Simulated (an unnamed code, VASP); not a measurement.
# Cross-check of CdS (Greenockite) between VASP and the unnamed code

Wanted: the spread between two codes on one cell, functional and k mesh. The cell is taken from a series of runs on this material, whose earlier steps may have relaxed, scaled, displaced or heated it; both programs get it as it stands.

Program: the unnamed code. Level of theory: plane waves, with VASP 6.6.1 beside it; PBE. Results are calculated unless marked as measured.

## (1) The starting structure

It takes space group P6_3mc (No. 186, hexagonal). Conventional cell: a = 4.111 Å, b = 4.111 Å, c = 6.692 Å, α = 90.00°, β = 90.00°, γ = 120.00°. Nearest to S lie 4 Cd at 2.51 to 2.52 Å. Nearest to Cd lie 4 S at 2.51 to 2.52 Å. Farther neighbours and most contacts between anions are not listed.

## (2) VASP: zone-centre phonons, PBE

Second derivatives magnify differences that forces hide, and they need a tight electronic threshold.

Lines of VASP's logs that name or quote its potential files are left out.

INCAR reads:

```
SYSTEM = CdS
PREC = Accurate
ENCUT = 500
EDIFF = 1E-08
NELM = 120
ISMEAR = 0
SIGMA = 0.01
LREAL = .FALSE.
ALGO = Normal
GGA = PE
NBANDS = 24
LORBIT = 11
LWAVE = .FALSE.
LCHARG = .FALSE.
ISIF = 2
IBRION = 8
LEPSILON = .TRUE.
LASPH = .TRUE.
GGA_COMPAT = .FALSE.
EFERMI = MIDGAP
KPAR = 2
```

POSCAR reads:

```
CdS
1.0
    4.1105128216      0.0000000000      0.0000000000
   -2.0552564108      3.5598085261      0.0000000000
    0.0000000000      0.0000000000      6.6923160086
S Cd
2 2
Direct
    0.3333333334      0.6666666668      0.3756771735
    0.6666666668      0.3333333334      0.8756771735
    0.3333333334      0.6666666668      0.9993228265
    0.6666666668      0.3333333334      0.4993228265
```

KPOINTS reads:

```
Automatic mesh
0
Gamma
15 15 8
0 0 0
```

The projector-augmented-wave data sets are S and Cd (PBE family, release 64).

Command:

```bash
$ mpirun -np 2 vasp_std
```

Numbers of over 12 decimals in the logs are rounded to 6 here.

The program printed:

```text
[banner, memory and clock lines left out]
running    2 mpi-ranks, on    1 nodes
 distrk:  each k-point on    1 cores,    2 groups
 distr:  one band on    1 cores,    1 groups

 POSCAR found type information on POSCAR S Cd
 POSCAR found :  2 types and       4 ions
 LDA part: xc-table for (Slater+PW92), standard interpolation
 POSCAR, INCAR and KPOINTS ok, starting setup
 FFT: planning ... GRIDC
 FFT: planning ... GRID_SOFT
 FFT: planning ... GRID
 WAVECAR not read
 entering main loop
       N       E                     dE             d eps       ncg     rms          rms(c)
DAV:   1     0.244045361407E+03    0.24405E+03   -0.17388E+04  6480   0.134E+03
DAV:   2    -0.886552492644E+00   -0.24493E+03   -0.23789E+03  7448   0.336E+02
DAV:   3    -0.131795549339E+02   -0.12293E+02   -0.12252E+02  8072   0.768E+01
DAV:   4    -0.132950842788E+02   -0.11553E+00   -0.11549E+00  7608   0.737E+00
DAV:   5    -0.132971841146E+02   -0.20998E-02   -0.20997E-02  8272   0.947E-01    0.118E+01
DAV:   6    -0.122395394850E+02    0.10576E+01   -0.21946E+00  8568   0.156E+01    0.925E+00
DAV:   7    -0.122233246967E+02    0.16215E-01   -0.87169E-01  7744   0.517E+00    0.397E+00
DAV:   8    -0.122176766315E+02    0.56481E-02   -0.12133E-01  7640   0.359E+00    0.600E-01
DAV:   9    -0.122162448100E+02    0.14318E-02   -0.20216E-02  8136   0.186E+00    0.183E-01
DAV:  10    -0.122163290907E+02   -0.84281E-04   -0.16050E-03  7768   0.444E-01    0.115E-01
DAV:  11    -0.122164042744E+02   -0.75184E-04   -0.20881E-04  8192   0.991E-02    0.108E-01
DAV:  12    -0.122164558098E+02   -0.51535E-04   -0.15168E-04  7280   0.657E-02    0.308E-02
DAV:  13    -0.122164715531E+02   -0.15743E-04   -0.27544E-05  7472   0.321E-02    0.153E-02
DAV:  14    -0.122164711037E+02    0.44947E-06   -0.43520E-06  8048   0.185E-02    0.956E-03
DAV:  15    -0.122164706582E+02    0.44545E-06   -0.13956E-06  7448   0.630E-03    0.270E-03
DAV:  16    -0.122164706841E+02   -0.25865E-07   -0.34154E-08  6976   0.135E-03    0.273E-03
DAV:  17    -0.122164707857E+02   -0.10166E-06   -0.22816E-08  6480   0.971E-04    0.711E-04
DAV:  18    -0.122164708149E+02   -0.29190E-07   -0.14017E-08  4688   0.797E-04    0.452E-04
DAV:  19    -0.122164708066E+02    0.83114E-08   -0.17332E-09  3952   0.344E-04
   1 F= -.12216471E+02 E0= -.12216471E+02  d E =0.000000E+00
 Linear response reoptimize wavefunctions to high precision
DAV:   1    -0.122164707918E+02    0.14804E-07   -0.51259E-10  3944   0.123E-04
DAV:   2    -0.122164707918E+02   -0.26375E-10   -0.54140E-11  3760   0.467E-05
 Linear response G [H, r] |phi>, progress :
  Direction:   1
       N       E                     dE             d eps       ncg     rms
RMM:   1    -0.154091778141E+03   -0.15409E+03    0.13491E+02 12353   0.898E+01
RMM:   2    -0.148105780302E+03    0.59860E+01   -0.15998E+01 10812   0.234E+01
RMM:   3    -0.148275089253E+03   -0.16931E+00   -0.43683E-01 10880   0.354E+00
RMM:   4    -0.148278868178E+03   -0.37789E-02   -0.94969E-03 11322   0.498E-01
RMM:   5    -0.148279013930E+03   -0.14575E-03   -0.12981E-04 11664   0.909E-02
RMM:   6    -0.148279042581E+03   -0.28651E-04    0.15255E-05 12105   0.174E-02
RMM:   7    -0.148279046286E+03   -0.37050E-05   -0.73616E-05 12303   0.426E-03
RMM:   8    -0.148279046972E+03   -0.68585E-06    0.63138E-05 11246   0.169E-03
RMM:   9    -0.148279047371E+03   -0.39952E-06    0.46044E-05  8977   0.122E-03
RMM:  10    -0.148279047218E+03    0.15338E-06    0.18661E-05  7920   0.112E-03
RMM:  11    -0.148279047184E+03    0.34196E-07    0.50199E-05  6556   0.112E-03
RMM:  12    -0.148279047004E+03    0.17984E-06    0.26665E-05  6440   0.110E-03
RMM:  13    -0.148279047130E+03   -0.12555E-06    0.59358E-05  6379   0.113E-03
 Linear response G [H, r] |phi>, progress :
  Direction:   2
       N       E                     dE             d eps       ncg     rms
RMM:   1    -0.164798225424E+03   -0.16480E+03    0.68387E+00 12045   0.885E+01
RMM:   2    -0.157720896044E+03    0.70773E+01   -0.15356E+01 10755   0.233E+01
RMM:   3    -0.157905743704E+03   -0.18485E+00   -0.38824E-01 10856   0.346E+00
RMM:   4    -0.157910707549E+03   -0.49638E-02   -0.89891E-03 11144   0.485E-01
RMM:   5    -0.157910899249E+03   -0.19170E-03   -0.32100E-04 11581   0.891E-02
RMM:   6    -0.157910910000E+03   -0.10752E-04   -0.23603E-05 12022   0.169E-02
RMM:   7    -0.157910910351E+03   -0.35036E-06   -0.14082E-05 12259   0.408E-03
RMM:   8    -0.157910910702E+03   -0.35147E-06   -0.44793E-05 11195   0.163E-03
RMM:   9    -0.157910910315E+03    0.38752E-06   -0.53593E-05  8904   0.120E-03
RMM:  10    -0.157910910166E+03    0.14917E-06   -0.53406E-05  7702   0.110E-03
RMM:  11    -0.157910910165E+03    0.63110E-09   -0.55403E-05  6523   0.110E-03
RMM:  12    -0.157910910192E+03   -0.26867E-07   -0.50517E-05  6393   0.109E-03
RMM:  13    -0.157910910051E+03    0.14077E-06   -0.46907E-05  6361   0.110E-03
 Linear response G [H, r] |phi>, progress :
  Direction:   3
[...]
RMM:   7    -0.144711671210E+01   -0.16573E-02   -0.30072E-05 39864   0.294E-02    0.589E-03
RMM:   8    -0.144741699722E+01   -0.30029E-03   -0.69367E-06 39596   0.108E-02    0.282E-03
RMM:   9    -0.144756712404E+01   -0.15013E-03    0.13611E-05 37351   0.460E-03    0.723E-04
RMM:  10    -0.144759871218E+01   -0.31588E-04    0.15392E-06 41050   0.133E-03    0.139E-04
[...]
RMM:  11    -0.147332963036E+01   -0.23425E-05   -0.33458E-08 10841   0.481E-04    0.648E-05
RMM:  12    -0.147332736238E+01    0.22680E-05   -0.29679E-07  9028   0.154E-04    0.193E-05
RMM:  13    -0.147332685472E+01    0.50766E-06   -0.13352E-07  6074   0.626E-05    0.650E-06
 change of polarisation eV/A/(eV/A) component  3 :    -0.284    -0.274     2.729
 dielectric tensor                  component  3 :    -0.524    -0.506     6.042
 Linear response DOF=           4
 Linear response progress:
  Degree of freedom:   1/  4
       N       E                     dE             d eps       ncg     rms          rms(c)
RMM:   1    -0.109036735689E+00   -0.10904E+00    0.35348E-02107158   0.161E+00
RMM:   2    -0.107415635221E+00    0.16211E-02   -0.30766E-03 67114   0.326E-01    0.168E-01
RMM:   3    -0.107757333587E+00   -0.34170E-03   -0.15956E-04 70832   0.656E-02    0.908E-02
RMM:   4    -0.108204564416E+00   -0.44723E-03   -0.10502E-04 71968   0.469E-02    0.156E-02
RMM:   5    -0.108197379039E+00    0.71854E-05   -0.49431E-06 74034   0.112E-02    0.652E-03
RMM:   6    -0.108190661588E+00    0.67175E-05   -0.21397E-07 75479   0.223E-03    0.391E-03
RMM:   7    -0.108206959782E+00   -0.16298E-04   -0.35913E-07 68815   0.190E-03    0.675E-04
RMM:   8    -0.108204354033E+00    0.26057E-05   -0.31970E-07 75979   0.490E-04    0.121E-04
RMM:   9    -0.108202888408E+00    0.14656E-05   -0.13369E-07 72164   0.222E-04    0.620E-05
RMM:  10    -0.108203495124E+00   -0.60672E-06   -0.42707E-08 69467   0.665E-05    0.327E-05
RMM:  11    -0.108203678674E+00   -0.18355E-06   -0.60677E-09 70238   0.355E-05    0.880E-06
RMM:  12    -0.108203599493E+00    0.79181E-07    0.24732E-08 70986   0.114E-05    0.275E-06
RMM:  13    -0.108203596472E+00    0.30204E-08   -0.13431E-08 63155   0.563E-06    0.687E-07
 first order change of Fermi-energy  -0.23252E-01
 force on displaced ion       1 direction 1 :  -6.170   0.000   0.000
 Born effective charge ion    1 direction 1 :  -2.110  -0.000  -0.000
 Linear response progress:
  Degree of freedom:   2/  4
       N       E                     dE             d eps       ncg     rms          rms(c)
RMM:   1    -0.123963922545E+00   -0.12396E+00    0.37951E-02 23175   0.161E+00
RMM:   2    -0.121766224509E+00    0.21977E-02   -0.32060E-03 14230   0.353E-01    0.210E-01
RMM:   3    -0.122041429154E+00   -0.27520E-03   -0.24110E-04 15116   0.720E-02    0.113E-01
RMM:   4    -0.122351132183E+00   -0.30970E-03   -0.11326E-04 15360   0.459E-02    0.255E-02
RMM:   5    -0.122341036436E+00    0.10096E-04   -0.64319E-06 15534   0.139E-02    0.731E-03
RMM:   6    -0.122336871969E+00    0.41645E-05    0.37113E-07 15812   0.258E-03    0.428E-03
RMM:   7    -0.122341371981E+00   -0.45000E-05   -0.89942E-08 15631   0.176E-03    0.852E-04
RMM:   8    -0.122341482379E+00   -0.11040E-06    0.43349E-08 16042   0.420E-04    0.269E-04
RMM:   9    -0.122342123593E+00   -0.64121E-06   -0.26504E-08 15272   0.247E-04    0.645E-05
RMM:  10    -0.122341784140E+00    0.33945E-06    0.16747E-09 16265   0.643E-05    0.167E-05
RMM:  11    -0.122341824924E+00   -0.40784E-07   -0.22901E-08 15765   0.269E-05    0.653E-06
RMM:  12    -0.122341863828E+00   -0.38904E-07   -0.17636E-08 14961   0.106E-05    0.271E-06
RMM:  13    -0.122341864707E+00   -0.87948E-09   -0.23276E-09 14084   0.582E-06    0.661E-07
 first order change of Fermi-energy   0.64849E-02
 force on displaced ion       1 direction 3 :  -0.000  -0.000  -8.102
 Born effective charge ion    1 direction 3 :   0.000   0.000  -2.200
 Linear response progress:
  Degree of freedom:   3/  4
       N       E                     dE             d eps       ncg     rms          rms(c)
RMM:   1    -0.433031467363E+00   -0.43303E+00   -0.22413E-01 74037   0.300E+00
RMM:   2    -0.432497048640E+00    0.53442E-03   -0.22396E-03 65734   0.323E-01    0.154E-01
RMM:   3    -0.432089520024E+00    0.40753E-03   -0.48573E-05 73710   0.474E-02    0.899E-02
RMM:   4    -0.431579155514E+00    0.51036E-03   -0.22586E-05 71970   0.362E-02    0.788E-03
RMM:   5    -0.431560982777E+00    0.18173E-04   -0.18686E-07 66113   0.442E-03    0.306E-03
RMM:   6    -0.431579530755E+00   -0.18548E-04   -0.78121E-07 72502   0.387E-03    0.686E-04
RMM:   7    -0.431577685506E+00    0.18452E-05   -0.69407E-09 76362   0.954E-04    0.286E-04
RMM:   8    -0.431578918894E+00   -0.12334E-05   -0.11380E-07 71819   0.485E-04    0.685E-05
RMM:   9    -0.431578299783E+00    0.61911E-06   -0.34878E-08 74995   0.947E-05    0.178E-05
RMM:  10    -0.431578233067E+00    0.66716E-07    0.21688E-08 76987   0.260E-05    0.608E-06
RMM:  11    -0.431578231505E+00    0.15614E-08   -0.75482E-09 74771   0.118E-05    0.241E-06
 first order change of Fermi-energy  -0.47446E-01
 force on displaced ion       3 direction 1 :  -5.618   0.000   0.000
 Born effective charge ion    3 direction 1 :   2.110  -0.000  -0.000
 Linear response progress:
  Degree of freedom:   4/  4
       N       E                     dE             d eps       ncg     rms          rms(c)
RMM:   1    -0.444060380782E+00   -0.44406E+00   -0.22397E-01 15775   0.301E+00
RMM:   2    -0.443026006782E+00    0.10344E-02   -0.24705E-03 14133   0.337E-01    0.168E-01
RMM:   3    -0.442488318472E+00    0.53769E-03   -0.13437E-04 16110   0.571E-02    0.928E-02
RMM:   4    -0.441941525919E+00    0.54679E-03   -0.10079E-04 16080   0.429E-02    0.249E-02
RMM:   5    -0.441805555299E+00    0.13597E-03   -0.21717E-05 15944   0.175E-02    0.987E-03
RMM:   6    -0.441829436177E+00   -0.23881E-04   -0.27019E-06 15191   0.718E-03    0.334E-03
RMM:   7    -0.441837777611E+00   -0.83414E-05   -0.53562E-07 15495   0.266E-03    0.510E-04
RMM:   8    -0.441839076921E+00   -0.12993E-05    0.57974E-08 15965   0.616E-04    0.220E-04
RMM:   9    -0.441838860025E+00    0.21690E-06    0.34654E-09 15031   0.465E-04    0.656E-05
RMM:  10    -0.441838917750E+00   -0.57725E-07   -0.35345E-09 15643   0.120E-04    0.272E-05
RMM:  11    -0.441839114617E+00   -0.19687E-06    0.55461E-09 15895   0.502E-05    0.788E-06
RMM:  12    -0.441839128476E+00   -0.13859E-07   -0.62385E-09 15735   0.188E-05    0.531E-06
RMM:  13    -0.441839147465E+00   -0.18989E-07    0.21618E-10 15526   0.703E-06    0.100E-06
RMM:  14    -0.441839148084E+00   -0.61871E-09   -0.13678E-09 11548   0.435E-06    0.231E-07
 first order change of Fermi-energy  -0.66213E-02
 force on displaced ion       3 direction 3 :   0.000  -0.000  -7.126
 Born effective charge ion    3 direction 3 :  -0.000   0.000   2.199
 Born effective charges drift removed
 Linear response finished
```

(Part 1 of 3 ends here.)

[Lines on the potential files, build, host, timing and source positions are cut from VASP's logs without a mark.]

[Logs are printed without paths, hosts, clocks, repeated set-up lines and the standing remarks that a program may print on its own settings, such as how far it seeks lower states.]

[Hosts, paths, dates, database ids (printed as entryN), source tags and the programs' standing remarks are cut or masked in the printed files.]

[VASP runs that did not converge can be left out without a line of their own.]
